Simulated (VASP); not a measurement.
# CeC (Fm-3m) in VASP: reference runs

Reference runs on CeC: the cell as given and a disturbed copy, then over a range of volumes.

Program: VASP 6.6.1. These are calculated values, not measurements. Logs are shortened: lines on timing, memory, paths and dates and some standing lists are left out, and cuts for length are marked.

## Step 1: Starting point

Symmetry: Fm-3m, No. 225, cubic system. Conventional cell: a = 5.192 Å, b = 5.192 Å, c = 5.192 Å, α = 90.00°, β = 90.00°, γ = 90.00°. Ce (site symmetry m-3m) has 6 C at 2.60 Å as nearest neighbours. Around C (site symmetry m-3m) lie 6 Ce at 2.60 Å.

The cell comes from a database or a generator and needn't be the stable form of this composition.

## Step 2: Single point, PBE, collinear spin, ferromagnetic start

Input file INCAR:

```
ALGO = Normal
EDIFF = 1E-7
ENCUT = 520
GGA = PE
ISIF = 2
ISMEAR = -1
ISPIN = 2
LASPH = True
LCHARG = False
LMAXMIX = 6
LORBIT = 11
LREAL = False
LWAVE = False
MAGMOM = 1 0
NBANDS = 19
NELM = 120
PREC = Accurate
SIGMA = 0.05
```

Input file KPOINTS:

```
k-points
0
Gamma
  9 9 9
```

Input file POSCAR:

```
CeC
1.0
    0.0000000000      2.5960690000      2.5960690000
    2.5960690000      0.0000000000      2.5960690000
    2.5960690000      2.5960690000      0.0000000000
Ce C
1 1
Direct
    0.0000000000      0.0000000000      0.0000000000
    0.5000000000      0.5000000000      0.5000000000
```

Potentials or basis: VASP PAW PBE potentials, release 64 (Ce, C).

Launch:

```sh
> cat potpaw_PBE.64/Ce/POTCAR potpaw_PBE.64/C/POTCAR > POTCAR
> mpirun -np 1 vasp_std > vasp.out
```

OUTCAR:

```text
EDIFF = 1E-7
   ENCUT = 520
   GGA = PE
   ISIF = 2
   ISMEAR = -1
   ISPIN = 2
   LASPH = True
   LORBIT = 11
   LREAL = False
   NELM = 120
   PREC = Accurate

 ion  position               nearest neighbor table
   1  0.000  0.000  0.000-   2 2.60   2 2.60   2 2.60   2 2.60   2 2.60   2 2.60
   2  0.500  0.500  0.500-   1 2.60   1 2.60   1 2.60   1 2.60   1 2.60   1 2.60

  LATTYP: Found a face centered cubic cell.
 ALAT       =     5.1921380000

  Lattice vectors:

 A1 = (   0.0000000000,   2.5960690000,   2.5960690000)
 A2 = (   2.5960690000,   0.0000000000,   2.5960690000)
 A3 = (   2.5960690000,   2.5960690000,   0.0000000000)

Analysis of symmetry for initial positions (statically):
=====================================================================
 Subroutine PRICEL returns:
 Original cell was already a primitive cell.

 Routine SETGRP: Setting up the symmetry group for a
 face centered cubic supercell.

 Subroutine GETGRP returns: Found 48 space group operations
 (whereof 48 operations were pure point group operations)
 out of a pool of 48 trial point group operations.

The static configuration has the point symmetry O_h .

Analysis of symmetry for dynamics (positions and initial velocities):
=====================================================================
 Subroutine PRICEL returns:
 Original cell was already a primitive cell.

 Routine SETGRP: Setting up the symmetry group for a
 face centered cubic supercell.

 Subroutine GETGRP returns: Found 48 space group operations
 (whereof 48 operations were pure point group operations)
 out of a pool of 48 trial point group operations.

The dynamic configuration has the point symmetry O_h .

Analysis of structural, dynamic, and magnetic symmetry:
=====================================================================
 Subroutine PRICEL returns:
 Original cell was already a primitive cell.

 Routine SETGRP: Setting up the symmetry group for a
 face centered cubic supercell.

 Subroutine GETGRP returns: Found 48 space group operations
 (whereof 48 operations were pure point group operations)
 out of a pool of 48 trial point group operations.

The overall configuration has the point symmetry O_h .

 Subroutine INISYM returns: Found 48 space group operations
 (whereof 48 operations are pure point group operations),
 and found     1 'primitive' translations

----------------------------------------------------------------------------------------

                                     Primitive cell

  volume of cell :      34.9928

  direct lattice vectors                    reciprocal lattice vectors
     0.000000000  2.596069000  2.596069000    -0.192598887  0.192598887  0.192598887
     2.596069000  0.000000000  2.596069000     0.192598887 -0.192598887  0.192598887
     2.596069000  2.596069000  0.000000000     0.192598887  0.192598887 -0.192598887

  length of vectors
     3.671395989  3.671395989  3.671395989     0.333591058  0.333591058  0.333591058

  position of ions in fractional coordinates (direct lattice)
     0.000000000  0.000000000  0.000000000
     0.500000000  0.500000000  0.500000000

  ion indices of the primitive-cell ions
   primitive index   ion index
                 1           1
                 2           2

----------------------------------------------------------------------------------------

 KPOINTS: k-points

Automatic generation of k-mesh.
 Grid dimensions read from file:
 generate k-points for:    9    9    9

 Generating k-lattice:

  Cartesian coordinates                     Fractional coordinates (reciprocal lattice)
    -0.021399876  0.021399876  0.021399876     0.111111111  0.000000000  0.000000000
     0.021399876 -0.021399876  0.021399876     0.000000000  0.111111111  0.000000000
     0.021399876  0.021399876 -0.021399876     0.000000000  0.000000000  0.111111111

  Length of vectors
     0.037065673  0.037065673  0.037065673

  Shift w.r.t. Gamma in fractional coordinates (k-lattice)
     0.000000000  0.000000000  0.000000000

 Subroutine IBZKPT returns following result:
 ===========================================

 Found     35 irreducible k-points:

 Following reciprocal coordinates:
            Coordinates               Weight
  0.000000  0.000000  0.000000      1.000000
  0.111111  0.000000  0.000000      8.000000
  0.222222  0.000000  0.000000      8.000000
  0.333333  0.000000  0.000000      8.000000
  0.444444  0.000000  0.000000      8.000000
  0.111111  0.111111  0.000000      6.000000
[... 16 lines left out ...]
 -0.333333  0.333333  0.000000     12.000000
  0.444444  0.444444  0.000000      6.000000
 [... further k-points ...]
   k-points           NKPTS =     35   k-points in BZ     NKDIM =     35   number of bands    NBANDS=     19
   number of dos      NEDOS =    301   number of ions     NIONS =      2
   total plane-waves  NPLWV =  21952
   dimension x,y,z NGX =    28 NGY =   28 NGZ =   28
   dimension x,y,z NGXF=    56 NGYF=   56 NGZF=   56
   ions per type =               1   1
   NGX,Y,Z   is equivalent  to a cutoff of  12.68, 12.68, 12.68 a.u.
   NGXF,Y,Z  is equivalent  to a cutoff of  25.36, 25.36, 25.36 a.u.
 SYSTEM =  unknown system
   PREC   = accura    normal or accurate (medium, high low for compatibility)
   ISTART =      0    job   : 0-new  1-cont  2-samecut
   ICHARG =      2    charge: 1-file 2-atom 10-const
   ISPIN  =      2    spin polarized calculation?
   LNONCOLLINEAR =      F non collinear calculations
   LSORBIT =      F    spin-orbit coupling
   LASPH  =      T    aspherical Exc in radial PAW
   ENCUT  =  520.0 eV  38.22 Ry    6.18 a.u.   6.83  6.83  6.83*2*pi/ulx,y,z
   NELM   =    120;   NELMIN=  2; NELMDL= -5     # of ELM steps
   EDIFF  = 0.1E-06   stopping-criterion for ELM
   LREAL  =      F    real-space projection
   EDIFFG = 0.1E-05   stopping-criterion for IOM
   NSW    =      0    number of steps for IOM
   IBRION =     -1    ionic relax: 0-MD 1-quasi-New 2-CG
   NFREE  =      0    steps in history (QN), initial steepest desc. (CG)
   ISIF   =      2    stress and relaxation
   ISYM   =      2    0-nonsym 1-usesym 2-fastsym
   POTIM  = 0.5000    time-step for ionic-motion
   TEBEG  =    0.0;   TEEND  =   0.0 temperature during run
   PSTRESS=    0.0 pullay stress
   NELECT =      16.0000    total number of electrons
   NUPDOWN=      -1.0000    fix difference up-down
   EMIN   =  10.00;   EMAX   =-10.00  energy-range for DOS
   EFERMI =   0.00;   METHOD = LEGACY
   ISMEAR =    -1;   SIGMA  =   0.05  broadening in eV -4-tet -1-fermi 0-gaus
   EFERMI_NEDOS =   21; number of points for ismear=-14 and -15
   IALGO  =     38    algorithm
   IMIX   =      4    mixing-type and parameters
     AMIX     =   0.40;   BMIX     =  1.00
     AMIX_MAG =   1.60;   BMIX_MAG =  1.00
  volume/ion in A,a.u.               =      17.50       118.07
  Fermi-wavevector in a.u.,A,eV,Ry     =   1.261213  2.383348 21.642235  1.590659
  Thomas-Fermi vector in A             =   2.394684
   LORBIT       =     11    0 simple, 1 ext, 2 COOP (PROOUT), +10 PAW based schemes
   GGA     = PE    functional components
   LHFCALC =     F    Hartree Fock is set to
   AEXX    =    0.0000 exact exchange contribution
   IVDW    =     0    specifies the selected vdW correction
   LEPSILON=     F    determine dielectric tensor
   LRPA    =     F    only Hartree local field effects (RPA)
 spin polarized calculation
  energy-cutoff  :      520.00
  volume of cell :       34.99
 maximum number of plane-waves:       958
   NGX = 13   NGY = 13   NGZ = 13

 number of electron      16.0000000 magnetization       0.0000297

 number of electron      16.0000000 magnetization      -0.0000038

 Free energy of the ion-electron system (eV)
  ---------------------------------------------------
  ext. energy  EPLUGINS =         0.00000000
  ---------------------------------------------------
  free energy    TOTEN  =       -15.27036313 eV

  energy without entropy =      -15.25628153  energy(sigma->0) =      -15.26332233

 E-fermi :   7.3916     XC(G=0): -11.2643

 val. band max:        7.3451012891   @ k =  -0.4444   0.3333   0.0000
 cond. band min:       7.4278288426   @ k =   0.2222   0.2222   0.0000
 fundamental gap:      0.0827275535
 Fermi energy:         7.3915713588

 spin component 1

 k-point     1 :       0.0000    0.0000    0.0000
  band No.  band energies     occupation
      1     -26.5821      1.00000
      2      -8.5822      1.00000
      3      -8.5822      1.00000
      4      -8.5822      1.00000
      5      -1.7294      1.00000
      6       6.7556      1.00000
[... 11 lines left out ...]
     18      10.2986      0.00000
     19      11.7098      0.00000
[... 485 lines left out ...]
 k-point    24 :       0.4444    0.4444    0.0000
  band No.  band energies     occupation
      1     -26.3187      1.00000
      2      -9.9351      1.00000
      3      -9.1083      1.00000
      4      -9.1083      1.00000
      5      -1.6090      1.00000
      6       6.8395      0.99998
[... 11 lines left out ...]
     18      14.9430      0.00000
     19      14.9432      0.00000

 [... further k-points ...]

 spin component 2

 k-point     1 :       0.0000    0.0000    0.0000
  band No.  band energies     occupation
      1     -26.5820      1.00000
      2      -8.5822      1.00000
      3      -8.5822      1.00000
      4      -8.5822      1.00000
      5      -1.7294      1.00000
      6       6.7556      1.00000
[... 11 lines left out ...]
     18      10.2986      0.00000
     19      11.7098      0.00000
[... 485 lines left out ...]
 k-point    24 :       0.4444    0.4444    0.0000
  band No.  band energies     occupation
      1     -26.3186      1.00000
      2      -9.9351      1.00000
      3      -9.1083      1.00000
      4      -9.1083      1.00000
      5      -1.6090      1.00000
      6       6.8395      0.99998
[... 11 lines left out ...]
     18      14.9430      0.00000
     19      14.9430      0.00000

 [... further k-points ...]

------------------------ aborting loop because EDIFF is reached ----------------------------------------

  FORCE on cell =-STRESS in cart. coord.  units (eV):
  Direction    XX          YY          ZZ          XY          YZ          ZX
  --------------------------------------------------------------------------------------
  -------------------------------------------------------------------------------------
  Total       -0.0370627     -0.0370627     -0.0370627     -0.0000000      0.0000000      0.0000000
  in kB       -1.6969476     -1.6969476     -1.6969476     -0.0000000      0.0000000      0.0000000
  external PRESSURE =      -1.6969476 kB  Pullay stress =       0.0000000 kB

 VOLUME and BASIS-vectors are now :
 -----------------------------------------------------------------------------
  energy-cutoff  :      520.00
  volume of cell :       34.99
      direct lattice vectors                 reciprocal lattice vectors
     0.000000000  2.596069000  2.596069000    -0.192598887  0.192598887  0.192598887
     2.596069000  0.000000000  2.596069000     0.192598887 -0.192598887  0.192598887
     2.596069000  2.596069000  0.000000000     0.192598887  0.192598887 -0.192598887

 POSITION                                       TOTAL-FORCE (eV/Angst)
 -----------------------------------------------------------------------------------
      0.00000      0.00000      0.00000         0.000000      0.000000      0.000000
      2.59607      2.59607      2.59607        -0.000000     -0.000000     -0.000000
 -----------------------------------------------------------------------------------
    total drift:                                0.000000      0.000000      0.000000

  FREE ENERGIE OF THE ION-ELECTRON SYSTEM (eV)
  ---------------------------------------------------
  free  energy   TOTEN  =       -15.2703631267 eV

  energy  without entropy=      -15.2562815256  energy(sigma->0) =      -15.26332233

 total charge

# of ion       s       p       d       f       tot
--------------------------------------------------
    1        2.041   5.740   1.015   0.863   9.659
    2        0.912   1.362   0.000   0.000   2.273
--------------------------------------------------
tot          2.953   7.101   1.015   0.863  11.933

 magnetization (x)

# of ion       s       p       d       f       tot
--------------------------------------------------
    1        0.000   0.000   0.000  -0.000   0.000
    2       -0.000  -0.000   0.000   0.000  -0.000
--------------------------------------------------
tot          0.000  -0.000   0.000  -0.000  -0.000
```

Wall time 59 s (1 thread of AMD EPYC 9R45 (Zen 5), shared host); peak memory 0.18 GiB.

Results:

* Free energy: -15.2704 eV
* Pressure: -0.2 GPa
* Band gap on the k mesh: none (metal or under the smearing width)
* Net moment: 0.00 μB per cell
* Valence electrons inside the program's atomic spheres: Ce 9.66; C 2.27

Levels at points of the mesh, in eV from the Fermi level:
Spin up:
```tsv
k point	band 5	band 6	band 7	band 8	band 9	band 10	band 11	band 12
(0.00, 0.00, 0.00)	-9.12	-0.64	-0.64	-0.64	0.26	0.93	0.93	0.93
```
Spin down:
| k point | band 6 | band 7 | band 8 | band 9 | band 10 | band 11 |
| --- | --- | --- | --- | --- | --- | --- |
| (0.00, 0.00, 0.00) | -0.64 | -0.64 | -0.64 | 0.26 | 0.93 | 0.93 |

Caveat: the magnetic or orbital state may not be the lowest; spin-orbit coupling is left out, which moves the levels of the heavy elements; without U or exact exchange the f levels are misplaced, which can close gaps and shift moments and volumes.

(Continued in part 2 of 3.)
